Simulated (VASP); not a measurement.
# ScB2 (P6/mmm) in VASP: further runs

ScB2 is run at these levels: PBEsol; tasks: relaxation of cell and atoms.

Everything below comes from runs of VASP 6.6.1. Logs are shortened: lines on timing, memory, paths and dates and some standing lists are left out, and cuts for length are marked.

### 1 The cell of the first run

It takes space group P6/mmm (No. 191, hexagonal). The conventional cell has a = 3.126 Å, b = 3.126 Å, c = 3.484 Å, α = 90.00°, β = 90.00°, γ = 120.00°. Sc (site symmetry 6/mmm) has 12 B at 2.51 Å and 6 Sc at 3.13 Å within 3.3 Å. B (site symmetry -6m2) has 3 B at 1.80 Å within 2.4 Å.

### 2 Relaxation of cell and atoms, PBEsol, target pressure 10 GPa, at which the enthalpy is minimised

INCAR

```
PREC = Accurate ; ENCUT = 600
EDIFF = 1E-7 ; ISMEAR = -1
SIGMA = 0.05 ; LREAL = False
LASPH = True ; NELM = 60
ALGO = Normal ; ISIF = 3
LWAVE = False ; LCHARG = False
GGA = PS ; IBRION = 2
NSW = 100 ; EDIFFG = -0.002
PSTRESS = 100.0
```

KPOINTS

```
Automatic mesh
0
Gamma
  16 16 12
```

POSCAR

```
ScB2
1.0
    3.1260705231      0.0000000000      0.0000000000
   -1.5630352616      2.7072564870      0.0000000000
    0.0000000000      0.0000000000      3.4838401358
Sc B
1 2
Direct
    0.0000000000      0.0000000000      0.0000000000
    0.3333333333      0.6666666667      0.5000000000
    0.6666666667      0.3333333333      0.5000000000
```

Potentials or basis: VASP PAW PBE potentials, release 64 (Sc_sv, B).

On the command line:

```bash
$ cat potpaw_PBE.64/Sc_sv/POTCAR potpaw_PBE.64/B/POTCAR > POTCAR
$ mpirun -np 1 vasp_std > vasp.out
```

OUTCAR:

```text
PREC = Accurate
   ENCUT = 600
   EDIFF = 1E-7
   ISMEAR = -1
   LREAL = False
   LASPH = True
   NELM = 60
   ISIF = 3
   GGA = PS
   IBRION = 2
   NSW = 100
   EDIFFG = -0.002
   PSTRESS = 100.0

 ion  position               nearest neighbor table
   1  0.000  0.000  0.000-   2 2.51   3 2.51   2 2.51   3 2.51   3 2.51   3 2.51   2 2.51   2 2.51
                             3 2.51   3 2.51   2 2.51   2 2.51
   2  0.333  0.667  0.500-   3 1.80   3 1.80   3 1.80   1 2.51   1 2.51   1 2.51   1 2.51   1 2.51
                             1 2.51
   3  0.667  0.333  0.500-   2 1.80   2 1.80   2 1.80   1 2.51   1 2.51   1 2.51   1 2.51   1 2.51
                             1 2.51

  LATTYP: Found a hexagonal cell.
 ALAT       =     3.1260705231
 C/A-ratio  =     1.1144470702

  Lattice vectors:

 A1 = (   3.1260705231,   0.0000000000,   0.0000000000)
 A2 = (  -1.5630352616,   2.7072564870,   0.0000000000)
 A3 = (   0.0000000000,   0.0000000000,   3.4838401358)

Analysis of symmetry for initial positions (statically):
=====================================================================
 Subroutine PRICEL returns:
 Original cell was already a primitive cell.

 Routine SETGRP: Setting up the symmetry group for a
 hexagonal supercell.

 Subroutine GETGRP returns: Found 24 space group operations
 (whereof 24 operations were pure point group operations)
 out of a pool of 24 trial point group operations.

The static configuration has the point symmetry D_6h.

Analysis of symmetry for dynamics (positions and initial velocities):
=====================================================================
 Subroutine PRICEL returns:
 Original cell was already a primitive cell.

 Routine SETGRP: Setting up the symmetry group for a
 hexagonal supercell.

 Subroutine GETGRP returns: Found 24 space group operations
 (whereof 24 operations were pure point group operations)
 out of a pool of 24 trial point group operations.

The dynamic configuration has the point symmetry D_6h.

 Subroutine INISYM returns: Found 24 space group operations
 (whereof 24 operations are pure point group operations),
 and found     1 'primitive' translations

----------------------------------------------------------------------------------------

                                     Primitive cell

  volume of cell :      29.4840

  direct lattice vectors                    reciprocal lattice vectors
     3.126070523  0.000000000  0.000000000     0.319890416  0.184688818  0.000000000
    -1.563035262  2.707256487  0.000000000     0.000000000  0.369377636  0.000000000
     0.000000000  0.000000000  3.483840136     0.000000000  0.000000000  0.287039577

  length of vectors
     3.126070523  3.126070523  3.483840136     0.369377636  0.369377636  0.287039577

  position of ions in fractional coordinates (direct lattice)
     0.000000000  0.000000000  0.000000000
     0.333333333  0.666666667  0.500000000
     0.666666667  0.333333333  0.500000000

  ion indices of the primitive-cell ions
   primitive index   ion index
                 1           1
                 2           2
                 3           3

----------------------------------------------------------------------------------------

 KPOINTS: Automatic mesh

Automatic generation of k-mesh.
 Grid dimensions read from file:
 generate k-points for:   16   16   12

 Generating k-lattice:

  Cartesian coordinates                     Fractional coordinates (reciprocal lattice)
     0.019993151  0.011543051  0.000000000     0.062500000 -0.000000000  0.000000000
     0.000000000  0.023086102  0.000000000     0.000000000  0.062500000  0.000000000
     0.000000000  0.000000000  0.023919965     0.000000000  0.000000000  0.083333333

  Length of vectors
     0.023086102  0.023086102  0.023919965

  Shift w.r.t. Gamma in fractional coordinates (k-lattice)
     0.000000000  0.000000000  0.000000000

 Subroutine IBZKPT returns following result:
 ===========================================

 Found    210 irreducible k-points:

 Following reciprocal coordinates:
            Coordinates               Weight
  0.000000  0.000000  0.000000      1.000000
  0.062500 -0.000000  0.000000      6.000000
  0.125000 -0.000000  0.000000      6.000000
  0.187500 -0.000000  0.000000      6.000000
  0.250000 -0.000000  0.000000      6.000000
  0.312500  0.000000  0.000000      6.000000
[... 16 lines left out ...]
  0.187500  0.187500  0.000000      6.000000
  0.250000  0.187500  0.000000     12.000000
 [... further k-points ...]
   k-points           NKPTS =    210   k-points in BZ     NKDIM =    210   number of bands    NBANDS=     12
   number of dos      NEDOS =    301   number of ions     NIONS =      3
   total plane-waves  NPLWV =  21952
   dimension x,y,z NGX =    28 NGY =   28 NGZ =   28
   dimension x,y,z NGXF=    56 NGYF=   56 NGZF=   56
   ions per type =               1   2
   NGX,Y,Z   is equivalent  to a cutoff of  14.89, 14.89, 13.36 a.u.
[... 61 lines left out ...]

------------------------ aborting loop because EDIFF is reached ----------------------------------------

  FORCE on cell =-STRESS in cart. coord.  units (eV):
  Direction    XX          YY          ZZ          XY          YZ          ZX
  --------------------------------------------------------------------------------------
  -------------------------------------------------------------------------------------
  Total        0.0985768      0.0985768      0.1237145     -0.0000000      0.0000000     -0.0000000
  in kB        5.3567195      5.3567195      6.7227161     -0.0000000      0.0000000     -0.0000000
  external PRESSURE =     -94.1879483 kB  Pullay stress =     100.0000000 kB

 VOLUME and BASIS-vectors are now :
 -----------------------------------------------------------------------------
  energy-cutoff  :      600.00
  volume of cell :       29.48
      direct lattice vectors                 reciprocal lattice vectors
     3.126070523  0.000000000  0.000000000     0.319890416  0.184688818  0.000000000
    -1.563035262  2.707256487  0.000000000     0.000000000  0.369377636  0.000000000
     0.000000000  0.000000000  3.483840136     0.000000000  0.000000000  0.287039577
[... 243 lines left out ...]
  FREE ENERGIE OF THE ION-ELECTRON SYSTEM (eV)
  ---------------------------------------------------
  free  energy   TOTEN  =       -23.3103831737 eV

  energy  without entropy=      -23.3029681259  energy(sigma->0) =      -23.30667565

  enthalpy is  TOTEN    =       -21.5466820117 eV   P V=        1.7637011619

--------------------------------------- Ionic step        8  -------------------------------------------

 number of electron      16.9999997 magnetization

 Free energy of the ion-electron system (eV)
  ---------------------------------------------------
  ext. energy  EPLUGINS =         0.00000000
  ---------------------------------------------------
  free energy    TOTEN  =       -23.30939088 eV

  energy without entropy =      -23.30197839  energy(sigma->0) =      -23.30568463

 E-fermi :   6.3693     XC(G=0): -12.3185

 val. band max:        6.3555652374   @ k =   0.0625  -0.0000   0.4167
 cond. band min:       6.3727386347   @ k =   0.1875   0.1875   0.3333
 fundamental gap:      0.0171733973
 Fermi energy:         6.3693014670

 k-point     1 :       0.0000    0.0000    0.0000
  band No.  band energies     occupation
      1     -41.3596      2.00000
      2     -20.2148      2.00000
      3     -19.8378      2.00000
      4     -19.8378      2.00000
      5      -5.4734      2.00000
      6       4.9366      2.00000
      7       5.4118      2.00000
      8       5.4118      2.00000
      9       5.8982      1.99984
     10      10.7809      0.00000
     11      10.7809      0.00000
     12      11.6596      0.00000

 k-point     2 :       0.0625   -0.0000    0.0000
  band No.  band energies     occupation
      1     -41.3562      2.00000
      2     -20.2103      2.00000
      3     -19.8635      2.00000
      4     -19.8433      2.00000
      5      -5.3973      2.00000
      6       4.9002      2.00000
      7       5.1645      2.00000
      8       5.3817      2.00000
      9       5.9535      1.99951
     10      10.7496      0.00000
     11      10.8712      0.00000
     12      11.3231      0.00000
[... 316 lines left out ...]
 k-point    24 :       0.2500    0.1875    0.0000
  band No.  band energies     occupation
      1     -41.2781      2.00000
      2     -20.3339      2.00000
      3     -20.1085      2.00000
      4     -20.0430      2.00000
      5      -2.9382      2.00000
      6       1.2025      2.00000
      7       2.7720      2.00000
      8       4.6468      2.00000
      9       7.8860      0.00000
     10       8.2992      0.00000
     11       9.3683      0.00000
     12      12.1186      0.00000

 [... further k-points ...]

------------------------ aborting loop because EDIFF is reached ----------------------------------------

  FORCE on cell =-STRESS in cart. coord.  units (eV):
  Direction    XX          YY          ZZ          XY          YZ          ZX
  --------------------------------------------------------------------------------------
  -------------------------------------------------------------------------------------
  Total        1.7633101      1.7633101      1.7633966     -0.0000000      0.0000000      0.0000000
  in kB      100.0344816    100.0344815    100.0393873     -0.0000000      0.0000000      0.0000000
  external PRESSURE =       0.0361168 kB  Pullay stress =     100.0000000 kB

 VOLUME and BASIS-vectors are now :
 -----------------------------------------------------------------------------
  energy-cutoff  :      600.00
  volume of cell :       28.24
      direct lattice vectors                 reciprocal lattice vectors
     3.085410454 -0.000000000  0.000000000     0.324105987  0.187122679 -0.000000000
    -1.542705227  2.672043834  0.000000000     0.000000000  0.374245358  0.000000000
     0.000000000 -0.000000000  3.425571468    -0.000000000 -0.000000000  0.291922095

 POSITION                                       TOTAL-FORCE (eV/Angst)
 -----------------------------------------------------------------------------------
      0.00000      0.00000      0.00000        -0.000000      0.000000     -0.000000
     -0.00000      1.78136      1.71279         0.000000      0.000000      0.000000
      1.54271      0.89068      1.71279        -0.000000     -0.000000     -0.000000
 -----------------------------------------------------------------------------------
    total drift:                               -0.000000      0.000000      0.000000

  FREE ENERGIE OF THE ION-ELECTRON SYSTEM (eV)
  ---------------------------------------------------
  free  energy   TOTEN  =       -23.3093908833 eV

  energy  without entropy=      -23.3019783865  energy(sigma->0) =      -23.30568463

  enthalpy is  TOTEN    =       -21.5466885671 eV   P V=        1.7627023162

 reached required accuracy - stopping structural energy minimisation
```

It took 3 min on 1 thread of Intel Xeon 6975P-C (Granite Rapids), shared host; peak memory 0.25 GiB.

Results:

| Property | Result |
| --- | --- |
| Free energy | -23.3094 eV |
| Relaxed volume | 9.41 Å³/atom |
| Relaxed cell | a = 3.085 Å, b = 3.085 Å, c = 3.426 Å, α = 90.00°, β = 90.00°, γ = 120.00° |
| Space group after relaxing (to 0.1 Å) | P6/mmm (No. 191) |
| Energy change on relaxing (the run minimises the enthalpy) | +13.3 meV/atom |
| Ionic steps | 8 |
| Pressure after relaxing | 10.0 GPa |
| Band gap on the k mesh | zero (an odd number of electrons rules out a gap without spin polarisation) |

Step by step:
```tsv
step	energy change (eV)	largest force (eV/Å)	pressure (GPa)	volume (Å³)
1	0.0000	0.0000	0.58	29.48
2	0.1505	0.0000	20.86	27.09
3	0.0389	0.0000	9.92	28.26
4	0.0404	0.0000	10.13	28.24
5	0.0408	0.0000	10.14	28.23
6	0.0409	0.0000	10.15	28.23
7	0.0388	0.0000	9.87	28.26
8	0.0398	0.0000	10.00	28.24
```

Final structure:
```
Sc B
1.0
     3.08541    0.00000    0.00000
    -1.54271    2.67204    0.00000
     0.00000    0.00000    3.42557
Sc B
1 2
Direct
  0.00000 0.00000 0.00000
  0.33333 0.66667 0.50000
  0.66667 0.33333 0.50000
```

Caveat: the cell is relaxed towards a set pressure, so the run minimises the enthalpy, not the energy; the PAW data sets were made with another functional, which shifts forces and pressure a little.

### 3 Relaxation of cell and atoms, PBEsol, target pressure 15 GPa, at which the enthalpy is minimised

INCAR

```
  PREC = Accurate
  ENCUT = 600
  EDIFF = 1E-6
  ISMEAR = -1
  SIGMA = 0.05
  LREAL = F
  LASPH = T
  NELM = 80
  ALGO = Normal
  ISIF = 3
  LWAVE = F
  LCHARG = F
  GGA = PS
  IBRION = 2
  NSW = 100
  EDIFFG = -0.002
  PSTRESS = 150.0
```

KPOINTS

```
regular mesh
0
Gamma
  16 16 12
```

POSCAR is that of step 2.

Potentials or basis: VASP PAW PBE potentials, release 64 (Sc_sv, B).

On the command line:

```bash
$ cat potpaw_PBE.64/Sc_sv/POTCAR potpaw_PBE.64/B/POTCAR > POTCAR
$ mpirun -np 1 vasp_std > vasp.out
```

Run time: 2.5 min. Hardware: 1 thread of Intel Xeon 6975P-C (Granite Rapids), shared host; peak memory 0.25 GiB.

Results (log left out):

```
Free energy                                                : -23.2651 eV
Relaxed volume                                             : 9.22 Å³/atom
Relaxed cell                                               : a = 3.067 Å, b = 3.067 Å, c = 3.398 Å, α = 90.00°, β = 90.00°, γ = 120.00°
Space group after relaxing (to 0.1 Å)                      : P6/mmm (No. 191)
Energy change on relaxing (the run minimises the enthalpy) : +28.0 meV/atom
Ionic steps                                                : 9
Pressure after relaxing                                    : 15.0 GPa
Band gap on the k mesh                                     : zero (an odd number of electrons rules out a gap without spin polarisation)
```

Step by step:
| step | energy change (eV) | largest force (eV/Å) | pressure (GPa) | volume (Å³) |
| --- | --- | --- | --- | --- |
| 1 | 0.0000 | 0.0000 | 0.56 | 29.48 |
| 2 | 0.3611 | 0.0000 | 34.73 | 25.86 |
| 3 | 0.0812 | 0.0000 | 14.79 | 27.71 |
| 4 | 0.0844 | 0.0000 | 15.10 | 27.68 |
| 5 | 0.0852 | 0.0000 | 15.12 | 27.66 |
| 6 | 0.0853 | 0.0000 | 15.12 | 27.66 |
| 7 | 0.0853 | 0.0000 | 15.11 | 27.66 |
| 8 | 0.0831 | 0.0000 | 14.91 | 27.68 |
| 9 | 0.0841 | 0.0000 | 14.99 | 27.67 |

Final structure:
```
CELL_PARAMETERS angstrom
3.06657 0.00000 0.00000
-1.53329 2.65573 0.00000
0.00000 0.00000 3.39793
ATOMIC_POSITIONS crystal
Sc 0.00000 0.00000 0.00000
B 0.33333 0.66667 0.50000
B 0.66667 0.33333 0.50000
```

Levels at points of the mesh, in eV from the Fermi level:
```
           k point  band 6  band 7  band 8  band 9  band 10  band 11  band 12
(0.00, 0.00, 0.00)   -1.39   -0.98   -0.98   -0.47     4.52     4.52     5.43
(0.50, 0.00, 0.00)   -7.67   -2.00   -1.93   -0.54     3.75     4.01     5.57
(0.00, 0.00, 0.50)   -6.01    0.55    0.55    2.08     2.08     2.63     2.63
(0.50, 0.00, 0.50)   -6.15   -3.12   -2.27   -1.49     4.87     5.77     6.21
```

Caveat: the cell is relaxed towards a set pressure, so the run minimises the enthalpy, not the energy; the PAW data sets were made with another functional, which shifts forces and pressure a little.

### 4 Relaxation of cell and atoms, PBEsol

This run uses another cell than the first one, of 10.08 Å³/atom.

INCAR

```
PREC = Accurate ; ENCUT = 600
EDIFF = 1E-6 ; ISMEAR = -1
SIGMA = 0.05 ; LREAL = F
LASPH = T ; NELM = 100
ALGO = Normal ; ISIF = 3
LWAVE = F ; LCHARG = F
GGA = PS ; IBRION = 2
NSW = 100 ; EDIFFG = -0.002
```

KPOINTS is that of step 3.

POSCAR

```
ScB2
1.0
    3.1500000000      0.0000000000      0.0000000000
   -1.5750000000      2.7279800219      0.0000000000
    0.0000000000      0.0000000000      3.5200000000
Sc B
1 2
Direct
    0.0000000000      0.0000000000      0.0000000000
    0.3333333333      0.6666666667      0.5000000000
    0.6666666667      0.3333333333      0.5000000000
```

On the command line:

```bash
$ cat potpaw_PBE.64/Sc_sv/POTCAR potpaw_PBE.64/B/POTCAR > POTCAR
$ mpirun -np 1 vasp_std > vasp.out
```

Wall time 2.7 min (1 thread of Intel Xeon 6975P-C (Granite Rapids), shared host); peak memory 0.25 GiB.

The run converged. Its results:

```yaml
Free_energy: -23.3498 eV
Relaxed_volume: 9.86 Å³/atom
Relaxed_cell: a = 3.128 Å, b = 3.128 Å, c = 3.489 Å, α = 90.00°, β = 90.00°, γ = 120.00°
Space_group_after_relaxing_to_0.1_Å: P6/mmm (No. 191)
Energy_gained_by_relaxing: 3.1 meV/atom
Ionic_steps: 11
Pressure_after_relaxing: 0.0 GPa
Band_gap_on_the_k_mesh: zero (an odd number of electrons rules out a gap without spin polarisation)
```

The path:
```
step  energy change (eV)  largest force (eV/Å)  pressure (GPa)  volume (Å³)
   1              0.0000                0.0000           -4.34        30.25
   2             -0.0034                0.0000            3.63        29.07
   3             -0.0092                0.0000           -0.02        29.58
   4             -0.0092                0.0000            0.07        29.57
   5             -0.0093                0.0000            0.10        29.56
   6             -0.0093                0.0000            0.08        29.56
   7             -0.0093                0.0000            0.09        29.56
   8             -0.0093                0.0000            0.09        29.56
   9             -0.0093                0.0000           -0.05        29.58
  10             -0.0093                0.0000           -0.04        29.57
  11             -0.0093                0.0000            0.01        29.57
```

Final structure:
```
Sc B
1.0
     3.12833    0.00000    0.00000
    -1.56416    2.70921    0.00000
     0.00000    0.00000    3.48887
Sc B
1 2
Direct
  0.00000 0.00000 0.00000
  0.33333 0.66667 0.50000
  0.66667 0.33333 0.50000
```

Levels at points of the mesh, in eV from the Fermi level:
```tsv
k point	band 6	band 7	band 8	band 9	band 10	band 11	band 12
(0.00, 0.00, 0.00)	-1.52	-0.92	-0.92	-0.47	4.18	4.18	4.99
(0.50, 0.00, 0.00)	-7.64	-1.94	-1.91	-0.48	3.48	3.73	5.16
(0.00, 0.00, 0.50)	-5.89	0.49	0.49	2.00	2.00	2.46	2.46
(0.50, 0.00, 0.50)	-6.13	-2.97	-2.18	-1.62	4.45	5.34	5.74
```

Caveat: the PAW data sets were made with another functional, which shifts forces and pressure a little.

### 5 The runs side by side

```csv
cell,gap on the mesh (eV),pressure (GPa)
"relaxed to 10 GPa from a = 3.126, b = 3.126, c = 3.484 Å, angles 90.0, 90.0, 120.0°, 3 atoms",none,10.0
"relaxed to 15 GPa from a = 3.126, b = 3.126, c = 3.484 Å, angles 90.0, 90.0, 120.0°, 3 atoms",none,15.0
"relaxed from a = 3.150, b = 3.150, c = 3.520 Å, angles 90.0, 90.0, 120.0°, 3 atoms",none,0.0
```

Alike in all rows: task relaxation of cell and atoms; level PBEsol; potentials or basis VASP PAW PBE potentials, release 64 (Sc_sv, B); no spin polarisation; k mesh 16 × 16 × 12; cutoff (eV) 600; smearing fermi-dirac 0.05 eV.

Caveats: the PAW data sets were made with another functional, which shifts forces and pressure a little; the cell is relaxed towards a set pressure, so the run minimises the enthalpy, not the energy (at least some runs).

Absolute energies hang on the potentials; compare differences alone.
